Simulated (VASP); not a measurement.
# ZrHg (P4/mmm) in VASP: single point with PBEsol

Aim: the single point of ZrHg with PBEsol.

Everything below comes from runs of VASP 6.6.1. Logs are shortened: lines on timing, memory, paths and dates and some standing lists are left out, and cuts for length are marked.

## 1. The cell of the first run

Symmetry: P4/mmm, No. 123, tetragonal system. The conventional cell has a = 3.147 Å, b = 3.147 Å, c = 4.170 Å, α = 90.00°, β = 90.00°, γ = 90.00°. Zr (site symmetry 4/mmm) has 8 Hg at 3.05 Å and 4 Zr at 3.15 Å within 4.0 Å. Hg (site symmetry 4/mmm) has 8 Zr at 3.05 Å and 4 Hg at 3.15 Å within 4.0 Å.

## 2. Single point, PBEsol

INCAR reads:

```
SYSTEM = ZrHg
ALGO = Normal
EDIFF = 1E-6
ENCUT = 520
GGA = PS
ISIF = 2
ISMEAR = 1
LASPH = .TRUE.
LCHARG = .FALSE.
LREAL = .FALSE.
LWAVE = .FALSE.
NBANDS = 19
NELM = 60
PREC = Accurate
SIGMA = 0.15
```

KPOINTS reads:

```
k-points
0
G
  11 11 8
  0 0 0
```

POSCAR reads:

```
ZrHg
1.0
    3.1470000000      0.0000000000      0.0000000000
    0.0000000000      3.1470000000      0.0000000000
    0.0000000000      0.0000000000      4.1700000000
Zr Hg
1 1
Direct
    0.5000000000      0.5000000000      0.5000000000
    0.0000000000      0.0000000000      0.0000000000
```

Potentials or basis: VASP PAW PBE potentials, release 64 (Zr_sv, Hg).

Run with:

```bash
$ cat potpaw_PBE.64/Zr_sv/POTCAR potpaw_PBE.64/Hg/POTCAR > POTCAR
$ mpirun -np 1 vasp_std > vasp.out
```

OUTCAR:

```text
SYSTEM = ZrHg
   EDIFF = 1E-6
   ENCUT = 520
   GGA = PS
   ISIF = 2
   ISMEAR = 1
   LASPH = .TRUE.
   LREAL = .FALSE.
   NELM = 60
   PREC = Accurate

 ion  position               nearest neighbor table
   1  0.500  0.500  0.500-   2 3.05   2 3.05   2 3.05   2 3.05   2 3.05   2 3.05   2 3.05   2 3.05

   2  0.000  0.000  0.000-   1 3.05   1 3.05   1 3.05   1 3.05   1 3.05   1 3.05   1 3.05   1 3.05

  LATTYP: Found a simple tetragonal cell.
 ALAT       =     3.1470000000
 C/A-ratio  =     1.3250714967

  Lattice vectors:

 A1 = (   3.1470000000,   0.0000000000,   0.0000000000)
 A2 = (   0.0000000000,   3.1470000000,   0.0000000000)
 A3 = (   0.0000000000,   0.0000000000,   4.1700000000)

Analysis of symmetry for initial positions (statically):
=====================================================================
 Subroutine PRICEL returns:
 Original cell was already a primitive cell.

 Routine SETGRP: Setting up the symmetry group for a
 simple tetragonal supercell.

 Subroutine GETGRP returns: Found 16 space group operations
 (whereof 16 operations were pure point group operations)
 out of a pool of 16 trial point group operations.

The static configuration has the point symmetry D_4h.

Analysis of symmetry for dynamics (positions and initial velocities):
=====================================================================
 Subroutine PRICEL returns:
 Original cell was already a primitive cell.

 Routine SETGRP: Setting up the symmetry group for a
 simple tetragonal supercell.

 Subroutine GETGRP returns: Found 16 space group operations
 (whereof 16 operations were pure point group operations)
 out of a pool of 16 trial point group operations.

The dynamic configuration has the point symmetry D_4h.

 Subroutine INISYM returns: Found 16 space group operations
 (whereof 16 operations are pure point group operations),
 and found     1 'primitive' translations

----------------------------------------------------------------------------------------

                                     Primitive cell

  volume of cell :      41.2980

  direct lattice vectors                    reciprocal lattice vectors
     3.147000000  0.000000000  0.000000000     0.317762949  0.000000000  0.000000000
     0.000000000  3.147000000  0.000000000     0.000000000  0.317762949  0.000000000
     0.000000000  0.000000000  4.170000000     0.000000000  0.000000000  0.239808153

  length of vectors
     3.147000000  3.147000000  4.170000000     0.317762949  0.317762949  0.239808153

  position of ions in fractional coordinates (direct lattice)
     0.500000000  0.500000000  0.500000000
     0.000000000  0.000000000  0.000000000

  ion indices of the primitive-cell ions
   primitive index   ion index
                 1           1
                 2           2

----------------------------------------------------------------------------------------

 KPOINTS: k-points

Automatic generation of k-mesh.
 Grid dimensions read from file:
 generate k-points for:   11   11    8

 Generating k-lattice:

  Cartesian coordinates                     Fractional coordinates (reciprocal lattice)
     0.028887541  0.000000000  0.000000000     0.090909091  0.000000000  0.000000000
     0.000000000  0.028887541  0.000000000     0.000000000  0.090909091  0.000000000
     0.000000000  0.000000000  0.029976019     0.000000000  0.000000000  0.125000000

  Length of vectors
     0.028887541  0.028887541  0.029976019

  Shift w.r.t. Gamma in fractional coordinates (k-lattice)
     0.000000000  0.000000000  0.000000000

 Subroutine IBZKPT returns following result:
 ===========================================

 Found    105 irreducible k-points:

 Following reciprocal coordinates:
            Coordinates               Weight
  0.000000  0.000000  0.000000      1.000000
  0.090909  0.000000  0.000000      4.000000
  0.181818  0.000000  0.000000      4.000000
  0.272727  0.000000  0.000000      4.000000
  0.363636  0.000000  0.000000      4.000000
  0.454545  0.000000  0.000000      4.000000
[... 16 lines left out ...]
  0.090909  0.000000  0.125000      8.000000
  0.181818  0.000000  0.125000      8.000000
 [... further k-points ...]
   k-points           NKPTS =    105   k-points in BZ     NKDIM =    105   number of bands    NBANDS=     19
   number of dos      NEDOS =    301   number of ions     NIONS =      2
   total plane-waves  NPLWV =  18432
   dimension x,y,z NGX =    24 NGY =   24 NGZ =   32
   dimension x,y,z NGXF=    48 NGYF=   48 NGZF=   64
   ions per type =               1   1
   NGX,Y,Z   is equivalent  to a cutoff of  12.68, 12.68, 12.76 a.u.
   NGXF,Y,Z  is equivalent  to a cutoff of  25.36, 25.36, 25.51 a.u.
 SYSTEM =  ZrHg
   PREC   = accura    normal or accurate (medium, high low for compatibility)
   ISTART =      0    job   : 0-new  1-cont  2-samecut
   ICHARG =      2    charge: 1-file 2-atom 10-const
   ISPIN  =      1    spin polarized calculation?
   LNONCOLLINEAR =      F non collinear calculations
   LSORBIT =      F    spin-orbit coupling
   LASPH  =      T    aspherical Exc in radial PAW
   ENCUT  =  520.0 eV  38.22 Ry    6.18 a.u.   5.85  5.85  7.75*2*pi/ulx,y,z
   NELM   =     60;   NELMIN=  2; NELMDL= -5     # of ELM steps
   EDIFF  = 0.1E-05   stopping-criterion for ELM
   LREAL  =      F    real-space projection
[... 7 lines left out ...]
   TEBEG  =    0.0;   TEEND  =   0.0 temperature during run
   PSTRESS=    0.0 pullay stress
   NELECT =      24.0000    total number of electrons
   NUPDOWN=      -1.0000    fix difference up-down
   EMIN   =  10.00;   EMAX   =-10.00  energy-range for DOS
   EFERMI =   0.00;   METHOD = LEGACY
   ISMEAR =     1;   SIGMA  =   0.15  broadening in eV -4-tet -1-fermi 0-gaus
   EFERMI_NEDOS =   21; number of points for ismear=-14 and -15
   IALGO  =     38    algorithm
   IMIX   =      4    mixing-type and parameters
     AMIX     =   0.40;   BMIX     =  1.00
     AMIX_MAG =   1.60;   BMIX_MAG =  1.00
  volume/ion in A,a.u.               =      20.65       139.35
  Fermi-wavevector in a.u.,A,eV,Ry     =   1.366162  2.581671 25.393879  1.866397
  Thomas-Fermi vector in A             =   2.492326
   LORBIT       =      0    0 simple, 1 ext, 2 COOP (PROOUT), +10 PAW based schemes
   GGA     = PS    functional components
   LHFCALC =     F    Hartree Fock is set to
   AEXX    =    0.0000 exact exchange contribution
   IVDW    =     0    specifies the selected vdW correction
   LEPSILON=     F    determine dielectric tensor
   LRPA    =     F    only Hartree local field effects (RPA)
 non-spin polarized calculation
 Methfessel and Paxton  Order N= 1 SIGMA  =   0.15
  energy-cutoff  :      520.00
  volume of cell :       41.30
 maximum number of plane-waves:      1136
 NGX is ok and might be reduce to    24
   NGX = 11   NGY = 11   NGZ = 15

 number of electron      24.0000000 magnetization

 Free energy of the ion-electron system (eV)
  ---------------------------------------------------
  ext. energy  EPLUGINS =         0.00000000
  ---------------------------------------------------
  free energy    TOTEN  =       -10.25381204 eV

  energy without entropy =      -10.25131566  energy(sigma->0) =      -10.25297991

 E-fermi :   7.0904     XC(G=0): -11.8152

 val. band max:        7.0856017315   @ k =   0.4545   0.0909   0.5000
 cond. band min:       7.0968077355   @ k =   0.2727   0.0909   0.1250
 fundamental gap:      0.0112060040
 Fermi energy:         7.0904407055

 k-point     1 :       0.0000    0.0000    0.0000
  band No.  band energies     occupation
      1     -41.7537      2.00000
      2     -19.9316      2.00000
      3     -19.4565      2.00000
      4     -19.4565      2.00000
      5      -1.8416      2.00000
      6      -1.1889      2.00000
[... 11 lines left out ...]
     18      14.8676      0.00000
     19      15.6712      0.00000

 k-point     2 :       0.0909    0.0000    0.0000
  band No.  band energies     occupation
      1     -41.7490      2.00000
      2     -19.9266      2.00000
      3     -19.5088      2.00000
      4     -19.4522      2.00000
      5      -1.6850      2.00000
      6      -1.1206      2.00000
[... 11 lines left out ...]
     18      15.3309      0.00000
     19      16.3043      0.00000

 k-point     3 :       0.1818    0.0000    0.0000
  band No.  band energies     occupation
      1     -41.7365      2.00000
      2     -19.9131      2.00000
      3     -19.6468      2.00000
      4     -19.4408      2.00000
      5      -1.3378      2.00000
      6      -0.8250      2.00000
[... 11 lines left out ...]
     18      16.4085      0.00000
     19      16.4925      0.00000

 k-point     4 :       0.2727    0.0000    0.0000
  band No.  band energies     occupation
      1     -41.7199      2.00000
      2     -19.8955      2.00000
      3     -19.8230      2.00000
      4     -19.4257      2.00000
      5      -1.1134      2.00000
      6      -0.4330      2.00000
[... 11 lines left out ...]
     18      16.1898      0.00000
     19      17.7962      0.00000

 k-point     5 :       0.3636    0.0000    0.0000
  band No.  band energies     occupation
      1     -41.7046      2.00000
      2     -19.9805      2.00000
      3     -19.8792      2.00000
      4     -19.4118      2.00000
      5      -0.9882      2.00000
      6      -0.4733      2.00000
[... 11 lines left out ...]
     18      15.5818      0.00000
     19      18.9527      0.00000
[... 334 lines left out ...]
      2     -19.9790      2.00000
      3     -19.9771      2.00000
      4     -19.7943      2.00000
      5      -1.2175      2.00000
      6      -0.8475      2.00000
[... 11 lines left out ...]
     18      13.9873      0.00000
     19      16.1108      0.00000

 k-point    22 :       0.0000    0.0000    0.1250
  band No.  band energies     occupation
      1     -41.7534      2.00000
      2     -19.9408      2.00000
      3     -19.4566      2.00000
      4     -19.4566      2.00000
      5      -1.7137      2.00000
      6      -1.1758      2.00000
[... 11 lines left out ...]
     18      15.4226      0.00000
     19      16.5329      0.00000

 k-point    23 :       0.0909    0.0000    0.1250
  band No.  band energies     occupation
      1     -41.7487      2.00000
      2     -19.9354      2.00000
      3     -19.5087      2.00000
      4     -19.4523      2.00000
      5      -1.5697      2.00000
      6      -1.1065      2.00000
[... 11 lines left out ...]
     18      15.8047      0.00000
     19      17.1239      0.00000

 k-point    24 :       0.1818    0.0000    0.1250
  band No.  band energies     occupation
      1     -41.7362      2.00000
      2     -19.9210      2.00000
      3     -19.6461      2.00000
      4     -19.4407      2.00000
      5      -1.2866      2.00000
      6      -0.7913      2.00000
[... 11 lines left out ...]
     18      16.7368      0.00000
     19      17.3898      0.00000

 [... further k-points ...]

------------------------ aborting loop because EDIFF is reached ----------------------------------------

  FORCE on cell =-STRESS in cart. coord.  units (eV):
  Direction    XX          YY          ZZ          XY          YZ          ZX
  --------------------------------------------------------------------------------------
  -------------------------------------------------------------------------------------
  Total       -0.2332633     -0.2332633      0.1947000      0.0000000     -0.0000000      0.0000000
  in kB       -9.0495585     -9.0495585      7.5534797      0.0000000     -0.0000000      0.0000000
  external PRESSURE =      -3.5152124 kB  Pullay stress =       0.0000000 kB

 VOLUME and BASIS-vectors are now :
 -----------------------------------------------------------------------------
  energy-cutoff  :      520.00
  volume of cell :       41.30
      direct lattice vectors                 reciprocal lattice vectors
     3.147000000  0.000000000  0.000000000     0.317762949  0.000000000  0.000000000
     0.000000000  3.147000000  0.000000000     0.000000000  0.317762949  0.000000000
     0.000000000  0.000000000  4.170000000     0.000000000  0.000000000  0.239808153

 POSITION                                       TOTAL-FORCE (eV/Angst)
 -----------------------------------------------------------------------------------
      1.57350      1.57350      2.08500         0.000000      0.000000      0.000000
      0.00000      0.00000      0.00000         0.000000      0.000000      0.000000
 -----------------------------------------------------------------------------------
    total drift:                                0.000000      0.000000     -0.000000

  FREE ENERGIE OF THE ION-ELECTRON SYSTEM (eV)
  ---------------------------------------------------
  free  energy   TOTEN  =       -10.2538120353 eV

  energy  without entropy=      -10.2513156608  energy(sigma->0) =      -10.25297991
```

It took 80 s on 1 thread of Intel Xeon 8259CL, shared host; peak memory 0.22 GiB.

What came out:

```yaml
Free_energy: -10.2538 eV
Pressure: -0.4 GPa
Band_gap_on_the_k_mesh: zero (bands 12 and 13 overlap by 1.35 eV)
```

Caveat: the PAW data sets were made with another functional, which shifts forces and pressure a little; spin-orbit coupling is left out, which moves the levels of the heavy elements.
